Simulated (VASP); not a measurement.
# NbCo3 (Pm-3m) in VASP: further runs, part 2 of 2

VASP 6.6.1.

## 3. Single point, BLYP, collinear spin, ferromagnetic start

INCAR

```
AGGAC    = 1.0          
AGGAX    = 1.0          
ALDAC    = 0.0          
ALDAX    = 1.0          
ALGO     = Normal         # electronic algorithm
EDIFF    = 1E-7           # SCF threshold, eV
ENCUT    = 520            # plane-wave cutoff, eV
GGA      = B5             # functional
ISIF     = 2              # what is computed and relaxed
ISMEAR   = -1             # smearing method
ISPIN    = 2              # spin polarisation
LASPH    = True           # aspherical terms in the spheres
LCHARG   = False          # write CHGCAR
LMAXMIX  = 4              # l up to which the mixer works
LORBIT   = 11             # projections on sites
LREAL    = False          # projectors in reciprocal space
LWAVE    = False          # write WAVECAR
MAGMOM   = 0 2.5 2.5 2.5  # initial moments
NBANDS   = 32             # bands
NELM     = 150            # most SCF steps
PREC     = Accurate       # precision mode
SIGMA    = 0.15           # smearing width, eV
```

KPOINTS

```
k-points
0
Gamma
  6 6 6
```

POSCAR

```
NbCo3
1.0
    3.6144780000      0.0000000000      0.0000000000
    0.0000000000      3.6144780000      0.0000000000
    0.0000000000      0.0000000000      3.6144780000
Nb Co
1 3
Direct
    0.0000000000      0.0000000000      0.0000000000
    0.5000000000      0.5000000000      0.0000000000
    0.0000000000      0.5000000000      0.5000000000
    0.5000000000      0.0000000000      0.5000000000
```

Potentials or basis: VASP PAW PBE potentials, release 64 (Nb_sv, Co).

Command:

```
> cat potpaw_PBE.64/Nb_sv/POTCAR potpaw_PBE.64/Co/POTCAR > POTCAR
> mpirun -np 1 vasp_std > vasp.out
```

OUTCAR:

```text
EDIFF = 1E-7
   ENCUT = 520
   GGA = B5
   ISIF = 2
   ISMEAR = -1
   ISPIN = 2
   LASPH = True
   LORBIT = 11
   LREAL = False
   NELM = 150
   PREC = Accurate

 ion  position               nearest neighbor table
   1  0.000  0.000  0.000-   2 2.56   3 2.56   4 2.56   3 2.56   4 2.56   2 2.56   3 2.56   3 2.56
                             2 2.56   4 2.56   4 2.56   2 2.56
   2  0.500  0.500  0.000-   1 2.56   3 2.56   4 2.56   3 2.56   4 2.56   1 2.56   4 2.56   4 2.56
                             1 2.56   3 2.56   3 2.56   1 2.56
   3  0.000  0.500  0.500-   1 2.56   2 2.56   4 2.56   1 2.56   2 2.56   1 2.56   4 2.56   1 2.56
                             2 2.56   4 2.56   2 2.56   4 2.56
   4  0.500  0.000  0.500-   1 2.56   2 2.56   3 2.56   1 2.56   2 2.56   2 2.56   3 2.56   2 2.56
                             1 2.56   3 2.56   1 2.56   3 2.56

  LATTYP: Found a simple cubic cell.
 ALAT       =     3.6144780000

  Lattice vectors:

 A1 = (   3.6144780000,   0.0000000000,   0.0000000000)
 A2 = (   0.0000000000,   3.6144780000,   0.0000000000)
 A3 = (   0.0000000000,   0.0000000000,   3.6144780000)

Analysis of symmetry for initial positions (statically):
=====================================================================
 Subroutine PRICEL returns:
 Original cell was already a primitive cell.

 Routine SETGRP: Setting up the symmetry group for a
 simple cubic supercell.

 Subroutine GETGRP returns: Found 48 space group operations
 (whereof 48 operations were pure point group operations)
 out of a pool of 48 trial point group operations.

The static configuration has the point symmetry O_h .

Analysis of symmetry for dynamics (positions and initial velocities):
=====================================================================
 Subroutine PRICEL returns:
 Original cell was already a primitive cell.

 Routine SETGRP: Setting up the symmetry group for a
 simple cubic supercell.

 Subroutine GETGRP returns: Found 48 space group operations
[... 164 lines left out ...]
  energy without entropy =      -27.45755893  energy(sigma->0) =      -27.61251245

 E-fermi :  12.0356     XC(G=0): -12.8627

 val. band max:       12.0160246803   @ k =   0.5000   0.3333   0.1667
 cond. band min:      12.0723856300   @ k =   0.1667   0.0000   0.0000
 fundamental gap:      0.0563609497
 Fermi energy:        12.0355833844

 spin component 1

 k-point     1 :       0.0000    0.0000    0.0000
  band No.  band energies     occupation
      1     -42.7810      1.00000
      2     -18.9505      1.00000
      3     -18.9505      1.00000
      4     -18.9505      1.00000
      5       4.0520      1.00000
      6       6.9163      1.00000
[... 689 lines left out ...]
     31      21.7894      0.00000
     32      21.9054      0.00000
 Fermi energy:        12.0355833844

 spin component 2

 k-point     1 :       0.0000    0.0000    0.0000
  band No.  band energies     occupation
      1     -42.7811      1.00000
      2     -18.9505      1.00000
      3     -18.9505      1.00000
      4     -18.9505      1.00000
      5       4.0519      1.00000
      6       6.9163      1.00000
[... 689 lines left out ...]
     31      21.7894      0.00000
     32      21.9054      0.00000

------------------------ aborting loop because EDIFF is reached ----------------------------------------

  FORCE on cell =-STRESS in cart. coord.  units (eV):
  Direction    XX          YY          ZZ          XY          YZ          ZX
  --------------------------------------------------------------------------------------
  -------------------------------------------------------------------------------------
  Total        4.2332476      4.2332476      4.2332476      0.0000000      0.0000000     -0.0000000
  in kB      143.6307708    143.6307708    143.6307708      0.0000000      0.0000000     -0.0000000
  external PRESSURE =     143.6307708 kB  Pullay stress =       0.0000000 kB

 VOLUME and BASIS-vectors are now :
 -----------------------------------------------------------------------------
  energy-cutoff  :      520.00
  volume of cell :       47.22
      direct lattice vectors                 reciprocal lattice vectors
     3.614478000  0.000000000  0.000000000     0.276665123  0.000000000  0.000000000
     0.000000000  3.614478000  0.000000000     0.000000000  0.276665123  0.000000000
     0.000000000  0.000000000  3.614478000     0.000000000  0.000000000  0.276665123

 POSITION                                       TOTAL-FORCE (eV/Angst)
 -----------------------------------------------------------------------------------
      0.00000      0.00000      0.00000         0.000000      0.000000      0.000000
      1.80724      1.80724      0.00000         0.000000      0.000000      0.000000
      0.00000      1.80724      1.80724         0.000000      0.000000      0.000000
      1.80724      0.00000      1.80724         0.000000      0.000000      0.000000
 -----------------------------------------------------------------------------------
    total drift:                                0.000000      0.000000      0.000000

  FREE ENERGIE OF THE ION-ELECTRON SYSTEM (eV)
  ---------------------------------------------------
  free  energy   TOTEN  =       -27.7674659654 eV

  energy  without entropy=      -27.4575589330  energy(sigma->0) =      -27.61251245

 total charge

# of ion       s       p       d       tot
------------------------------------------
    1        2.247   6.043   2.494  10.784
    2        0.510   0.518   7.412   8.440
    3        0.510   0.518   7.412   8.440
    4        0.510   0.518   7.412   8.440
--------------------------------------------------
tot          3.776   7.596  24.730  36.103

 magnetization (x)

# of ion       s       p       d       tot
------------------------------------------
    1       -0.000  -0.000  -0.000  -0.000
    2       -0.000  -0.000   0.000   0.000
    3       -0.000  -0.000   0.000   0.000
    4       -0.000  -0.000   0.000   0.000
--------------------------------------------------
tot         -0.000  -0.000   0.001   0.001
```

stdout:

```text
POSCAR found type information on POSCAR NbCo
 POSCAR found :  2 types and       4 ions
 scaLAPACK will be used
 -----------------------------------------------------------------------------
|                                                                             |
|                                                                             |
|     You enforced a specific xc type in the INCAR file but a different       |
|     I HOPE YOU KNOW WHAT YOU ARE DOING!                                     |
|                                                                             |
 -----------------------------------------------------------------------------

 LDA part: xc-table for (Slater(with rela. corr.)+VWN5), standard interpolation
 POSCAR, INCAR and KPOINTS ok, starting setup
 FFT: planning ... GRIDC
 FFT: planning ... GRID_SOFT
 FFT: planning ... GRID
 WAVECAR not read
 entering main loop
```

Run time: 2.7 min. Hardware: 1 thread of AMD EPYC 7R13, shared host; peak memory 0.17 GiB.

Results:

* Free energy: -27.7675 eV
* Pressure: 14.4 GPa
* Band gap on the k mesh: zero (filled and empty bands overlap)
* Net moment: 0.00 μB per cell
* Valence electrons inside the program's atomic spheres: Nb 10.78; Co 8.44

Caveat: the cell stands under pressure; the PAW data sets were made with another functional, which shifts forces and pressure a little.

## 4. Single point, LDA, collinear spin, ferromagnetic start

INCAR

```
SYSTEM = NbCo3
  PREC = Accurate
  ENCUT = 520
  EDIFF = 1E-7
  ISMEAR = -1
  SIGMA = 0.15
  LREAL = .False.
  LASPH = .True.
  NELM = 150
  ALGO = Normal
  ISIF = 2
  LWAVE = .False.
  LCHARG = .False.
  ISPIN = 2
  MAGMOM = 0 2.5 2.5 2.5
  LORBIT = 11
  LMAXMIX = 4
  NBANDS = 32
```

KPOINTS

```
Automatic mesh
0
Gamma
  6 6 6
  0 0 0
```

POSCAR is that of step 3.

Potentials or basis: VASP PAW LDA potentials, release 64 (Nb_sv, Co).

Command:

```
> cat potpaw_LDA.64/Nb_sv/POTCAR potpaw_LDA.64/Co/POTCAR > POTCAR
> mpirun -np 1 vasp_std > vasp.out
```

OUTCAR:

```text
SYSTEM = NbCo3
   PREC = Accurate
   ENCUT = 520
   EDIFF = 1E-7
   ISMEAR = -1
   LREAL = .False.
   LASPH = .True.
   NELM = 150
   ISIF = 2
   ISPIN = 2
   LORBIT = 11

 ion  position               nearest neighbor table
   1  0.000  0.000  0.000-   2 2.56   3 2.56   4 2.56   3 2.56   4 2.56   2 2.56   3 2.56   3 2.56
                             2 2.56   4 2.56   4 2.56   2 2.56
   2  0.500  0.500  0.000-   1 2.56   3 2.56   4 2.56   3 2.56   4 2.56   1 2.56   4 2.56   4 2.56
                             1 2.56   3 2.56   3 2.56   1 2.56
   3  0.000  0.500  0.500-   1 2.56   2 2.56   4 2.56   1 2.56   2 2.56   1 2.56   4 2.56   1 2.56
                             2 2.56   4 2.56   2 2.56   4 2.56
   4  0.500  0.000  0.500-   1 2.56   2 2.56   3 2.56   1 2.56   2 2.56   2 2.56   3 2.56   2 2.56
                             1 2.56   3 2.56   1 2.56   3 2.56

  LATTYP: Found a simple cubic cell.
 ALAT       =     3.6144780000

  Lattice vectors:

 A1 = (   3.6144780000,   0.0000000000,   0.0000000000)
 A2 = (   0.0000000000,   3.6144780000,   0.0000000000)
 A3 = (   0.0000000000,   0.0000000000,   3.6144780000)

Analysis of symmetry for initial positions (statically):
=====================================================================
 Subroutine PRICEL returns:
 Original cell was already a primitive cell.

 Routine SETGRP: Setting up the symmetry group for a
 simple cubic supercell.

 Subroutine GETGRP returns: Found 48 space group operations
 (whereof 48 operations were pure point group operations)
 out of a pool of 48 trial point group operations.

The static configuration has the point symmetry O_h .

Analysis of symmetry for dynamics (positions and initial velocities):
=====================================================================
 Subroutine PRICEL returns:
 Original cell was already a primitive cell.

 Routine SETGRP: Setting up the symmetry group for a
 simple cubic supercell.

 Subroutine GETGRP returns: Found 48 space group operations
 (whereof 48 operations were pure point group operations)
 out of a pool of 48 trial point group operations.

The dynamic configuration has the point symmetry O_h .

Analysis of structural, dynamic, and magnetic symmetry:
=====================================================================
 Subroutine PRICEL returns:
 Original cell was already a primitive cell.

 Routine SETGRP: Setting up the symmetry group for a
 simple cubic supercell.

 Subroutine GETGRP returns: Found 48 space group operations
 (whereof 48 operations were pure point group operations)
 out of a pool of 48 trial point group operations.

The overall configuration has the point symmetry O_h .

 Subroutine INISYM returns: Found 48 space group operations
 (whereof 48 operations are pure point group operations),
 and found     1 'primitive' translations

----------------------------------------------------------------------------------------

                                     Primitive cell

  volume of cell :      47.2212

  direct lattice vectors                    reciprocal lattice vectors
     3.614478000  0.000000000  0.000000000     0.276665123  0.000000000  0.000000000
     0.000000000  3.614478000  0.000000000     0.000000000  0.276665123  0.000000000
     0.000000000  0.000000000  3.614478000     0.000000000  0.000000000  0.276665123

  length of vectors
     3.614478000  3.614478000  3.614478000     0.276665123  0.276665123  0.276665123

  position of ions in fractional coordinates (direct lattice)
     0.000000000  0.000000000  0.000000000
     0.500000000  0.500000000  0.000000000
[... 82 lines left out ...]
   ISIF   =      2    stress and relaxation
   ISYM   =      2    0-nonsym 1-usesym 2-fastsym
   POTIM  = 0.5000    time-step for ionic-motion
   TEBEG  =    0.0;   TEEND  =   0.0 temperature during run
   PSTRESS=    0.0 pullay stress
   NELECT =      40.0000    total number of electrons
   NUPDOWN=      -1.0000    fix difference up-down
   EMIN   =  10.00;   EMAX   =-10.00  energy-range for DOS
   EFERMI =   0.00;   METHOD = LEGACY
   ISMEAR =    -1;   SIGMA  =   0.15  broadening in eV -4-tet -1-fermi 0-gaus
   EFERMI_NEDOS =   21; number of points for ismear=-14 and -15
   IALGO  =     38    algorithm
   IMIX   =      4    mixing-type and parameters
     AMIX     =   0.40;   BMIX     =  1.00
     AMIX_MAG =   1.60;   BMIX_MAG =  1.00
  volume/ion in A,a.u.               =      11.81        79.67
  Fermi-wavevector in a.u.,A,eV,Ry     =   1.548992  2.927171 32.645505  2.399377
  Thomas-Fermi vector in A             =   2.653863
   LORBIT       =     11    0 simple, 1 ext, 2 COOP (PROOUT), +10 PAW based schemes
   GGA     = CA    functional components
   LHFCALC =     F    Hartree Fock is set to
   AEXX    =    0.0000 exact exchange contribution
   IVDW    =     0    specifies the selected vdW correction
   LEPSILON=     F    determine dielectric tensor
   LRPA    =     F    only Hartree local field effects (RPA)
 spin polarized calculation
  energy-cutoff  :      520.00
  volume of cell :       47.22
 maximum number of plane-waves:      1328
 NGX is ok and might be reduce to    28
   NGX = 13   NGY = 13   NGZ = 13

 number of electron      40.0000028 magnetization       0.0008615

 number of electron      40.0000028 magnetization      -0.0001032

 Free energy of the ion-electron system (eV)
  ---------------------------------------------------
  ext. energy  EPLUGINS =         0.00000000
  ---------------------------------------------------
  free energy    TOTEN  =       -36.80438784 eV

  energy without entropy =      -36.47510086  energy(sigma->0) =      -36.63974435

 E-fermi :  11.2496     XC(G=0): -13.7715

 val. band max:       11.2137679394   @ k =   0.5000   0.3333   0.1667
 cond. band min:      11.2933014360   @ k =   0.1667   0.0000   0.0000
 fundamental gap:      0.0795334965
 Fermi energy:        11.2496268121

 spin component 1

 k-point     1 :       0.0000    0.0000    0.0000
  band No.  band energies     occupation
      1     -43.2707      1.00000
      2     -19.5012      1.00000
      3     -19.5012      1.00000
      4     -19.5012      1.00000
      5       3.1364      1.00000
      6       6.0837      1.00000
[... 689 lines left out ...]
     31      21.1023      0.00000
     32      21.1023      0.00000
 Fermi energy:        11.2496268121

 spin component 2

 k-point     1 :       0.0000    0.0000    0.0000
  band No.  band energies     occupation
      1     -43.2707      1.00000
      2     -19.5012      1.00000
      3     -19.5012      1.00000
      4     -19.5012      1.00000
      5       3.1364      1.00000
      6       6.0837      1.00000
[... 689 lines left out ...]
     31      21.1023      0.00000
     32      21.1023      0.00000

------------------------ aborting loop because EDIFF is reached ----------------------------------------

  FORCE on cell =-STRESS in cart. coord.  units (eV):
  Direction    XX          YY          ZZ          XY          YZ          ZX
  --------------------------------------------------------------------------------------
  -------------------------------------------------------------------------------------
  Total       -3.4943564     -3.4943564     -3.4943564     -0.0000000      0.0000000      0.0000000
  in kB     -118.5607735   -118.5607735   -118.5607735     -0.0000000      0.0000000      0.0000000
  external PRESSURE =    -118.5607735 kB  Pullay stress =       0.0000000 kB

 VOLUME and BASIS-vectors are now :
 -----------------------------------------------------------------------------
  energy-cutoff  :      520.00
  volume of cell :       47.22
      direct lattice vectors                 reciprocal lattice vectors
     3.614478000  0.000000000  0.000000000     0.276665123  0.000000000  0.000000000
     0.000000000  3.614478000  0.000000000     0.000000000  0.276665123  0.000000000
     0.000000000  0.000000000  3.614478000     0.000000000  0.000000000  0.276665123

 POSITION                                       TOTAL-FORCE (eV/Angst)
 -----------------------------------------------------------------------------------
      0.00000      0.00000      0.00000         0.000000      0.000000      0.000000
      1.80724      1.80724      0.00000         0.000000      0.000000      0.000000
      0.00000      1.80724      1.80724         0.000000      0.000000      0.000000
      1.80724      0.00000      1.80724         0.000000      0.000000      0.000000
 -----------------------------------------------------------------------------------
    total drift:                                0.000000      0.000000      0.000000

  FREE ENERGIE OF THE ION-ELECTRON SYSTEM (eV)
  ---------------------------------------------------
  free  energy   TOTEN  =       -36.8043878424 eV

  energy  without entropy=      -36.4751008578  energy(sigma->0) =      -36.63974435

 total charge

# of ion       s       p       d       tot
------------------------------------------
    1        2.251   6.046   2.446  10.743
    2        0.513   0.530   7.376   8.419
    3        0.513   0.530   7.376   8.419
    4        0.513   0.530   7.376   8.419
--------------------------------------------------
tot          3.788   7.636  24.574  35.998

 magnetization (x)

# of ion       s       p       d       tot
------------------------------------------
    1       -0.000   0.000   0.000  -0.000
    2        0.000   0.000  -0.000  -0.000
    3        0.000   0.000  -0.000  -0.000
    4        0.000   0.000  -0.000  -0.000
--------------------------------------------------
tot         -0.000   0.000  -0.000  -0.000
```

OSZICAR:

```text
N       E                     dE             d eps       ncg     rms          rms(c)
DAV:   1     0.366779050040E+03    0.36678E+03   -0.17919E+04  2584   0.163E+03
DAV:   2    -0.901307577053E+01   -0.37579E+03   -0.35636E+03  2648   0.426E+02
DAV:   3    -0.379938099605E+02   -0.28981E+02   -0.26996E+02  3152   0.132E+02
DAV:   4    -0.399757946288E+02   -0.19820E+01   -0.19644E+01  4048   0.313E+01
[... 11 lines left out ...]
DAV:  16    -0.368043840169E+02   -0.85362E-05   -0.12852E-05  3784   0.409E-02    0.170E-02
DAV:  17    -0.368043870699E+02   -0.30530E-05   -0.66056E-06  4160   0.261E-02    0.812E-03
DAV:  18    -0.368043875796E+02   -0.50968E-06   -0.12544E-06  3832   0.916E-03    0.469E-03
DAV:  19    -0.368043878272E+02   -0.24754E-06   -0.68666E-07  2264   0.988E-03    0.132E-03
DAV:  20    -0.368043878424E+02   -0.15265E-07   -0.17202E-07  1840   0.384E-03
   1 F= -.36804388E+02 E0= -.36639744E+02  d E =-.329287E+00  mag=    -0.0002
```

Wall time 1.9 min (1 thread of AMD EPYC 7R13, shared host); peak memory 0.15 GiB.

Results:

```
Free energy                                           : -36.8044 eV
Pressure                                              : -11.9 GPa
Band gap on the k mesh                                : zero (filled and empty bands overlap)
Net moment                                            : 0.00 μB per cell
Valence electrons inside the program's atomic spheres : Nb 10.74; Co 8.42
```

Levels at points of the mesh, in eV from the Fermi level:
Spin up:
```csv
k point,band 18,band 19,band 20,band 21,band 22,band 23
"(0.00, 0.00, 0.00)",0.48,0.48,0.48,2.35,2.35,3.29
"(0.50, 0.00, 0.00)",-0.80,-0.77,-0.09,0.48,0.60,0.60
"(0.50, 0.50, 0.00)",-0.93,-0.93,-0.71,-0.52,1.26,1.26
"(0.50, 0.50, 0.50)",0.25,0.25,0.25,1.13,1.13,1.13
```
Spin down:
| k point | band 17 | band 18 | band 19 | band 20 | band 21 | band 22 | band 23 | band 24 |
| --- | --- | --- | --- | --- | --- | --- | --- | --- |
| (0.00, 0.00, 0.00) | 0.19 | 0.48 | 0.48 | 0.48 | 2.35 | 2.35 | 3.29 | 3.29 |
| (0.50, 0.00, 0.00) | -0.80 | -0.80 | -0.77 | -0.09 | 0.48 | 0.60 | 0.60 | 1.55 |
| (0.50, 0.50, 0.00) | -1.11 | -0.93 | -0.93 | -0.71 | -0.52 | 1.26 | 1.26 | 2.01 |
| (0.50, 0.50, 0.50) | -0.23 | 0.25 | 0.25 | 0.25 | 1.13 | 1.13 | 1.13 | 1.92 |

Caveat: the cell stands under tension.
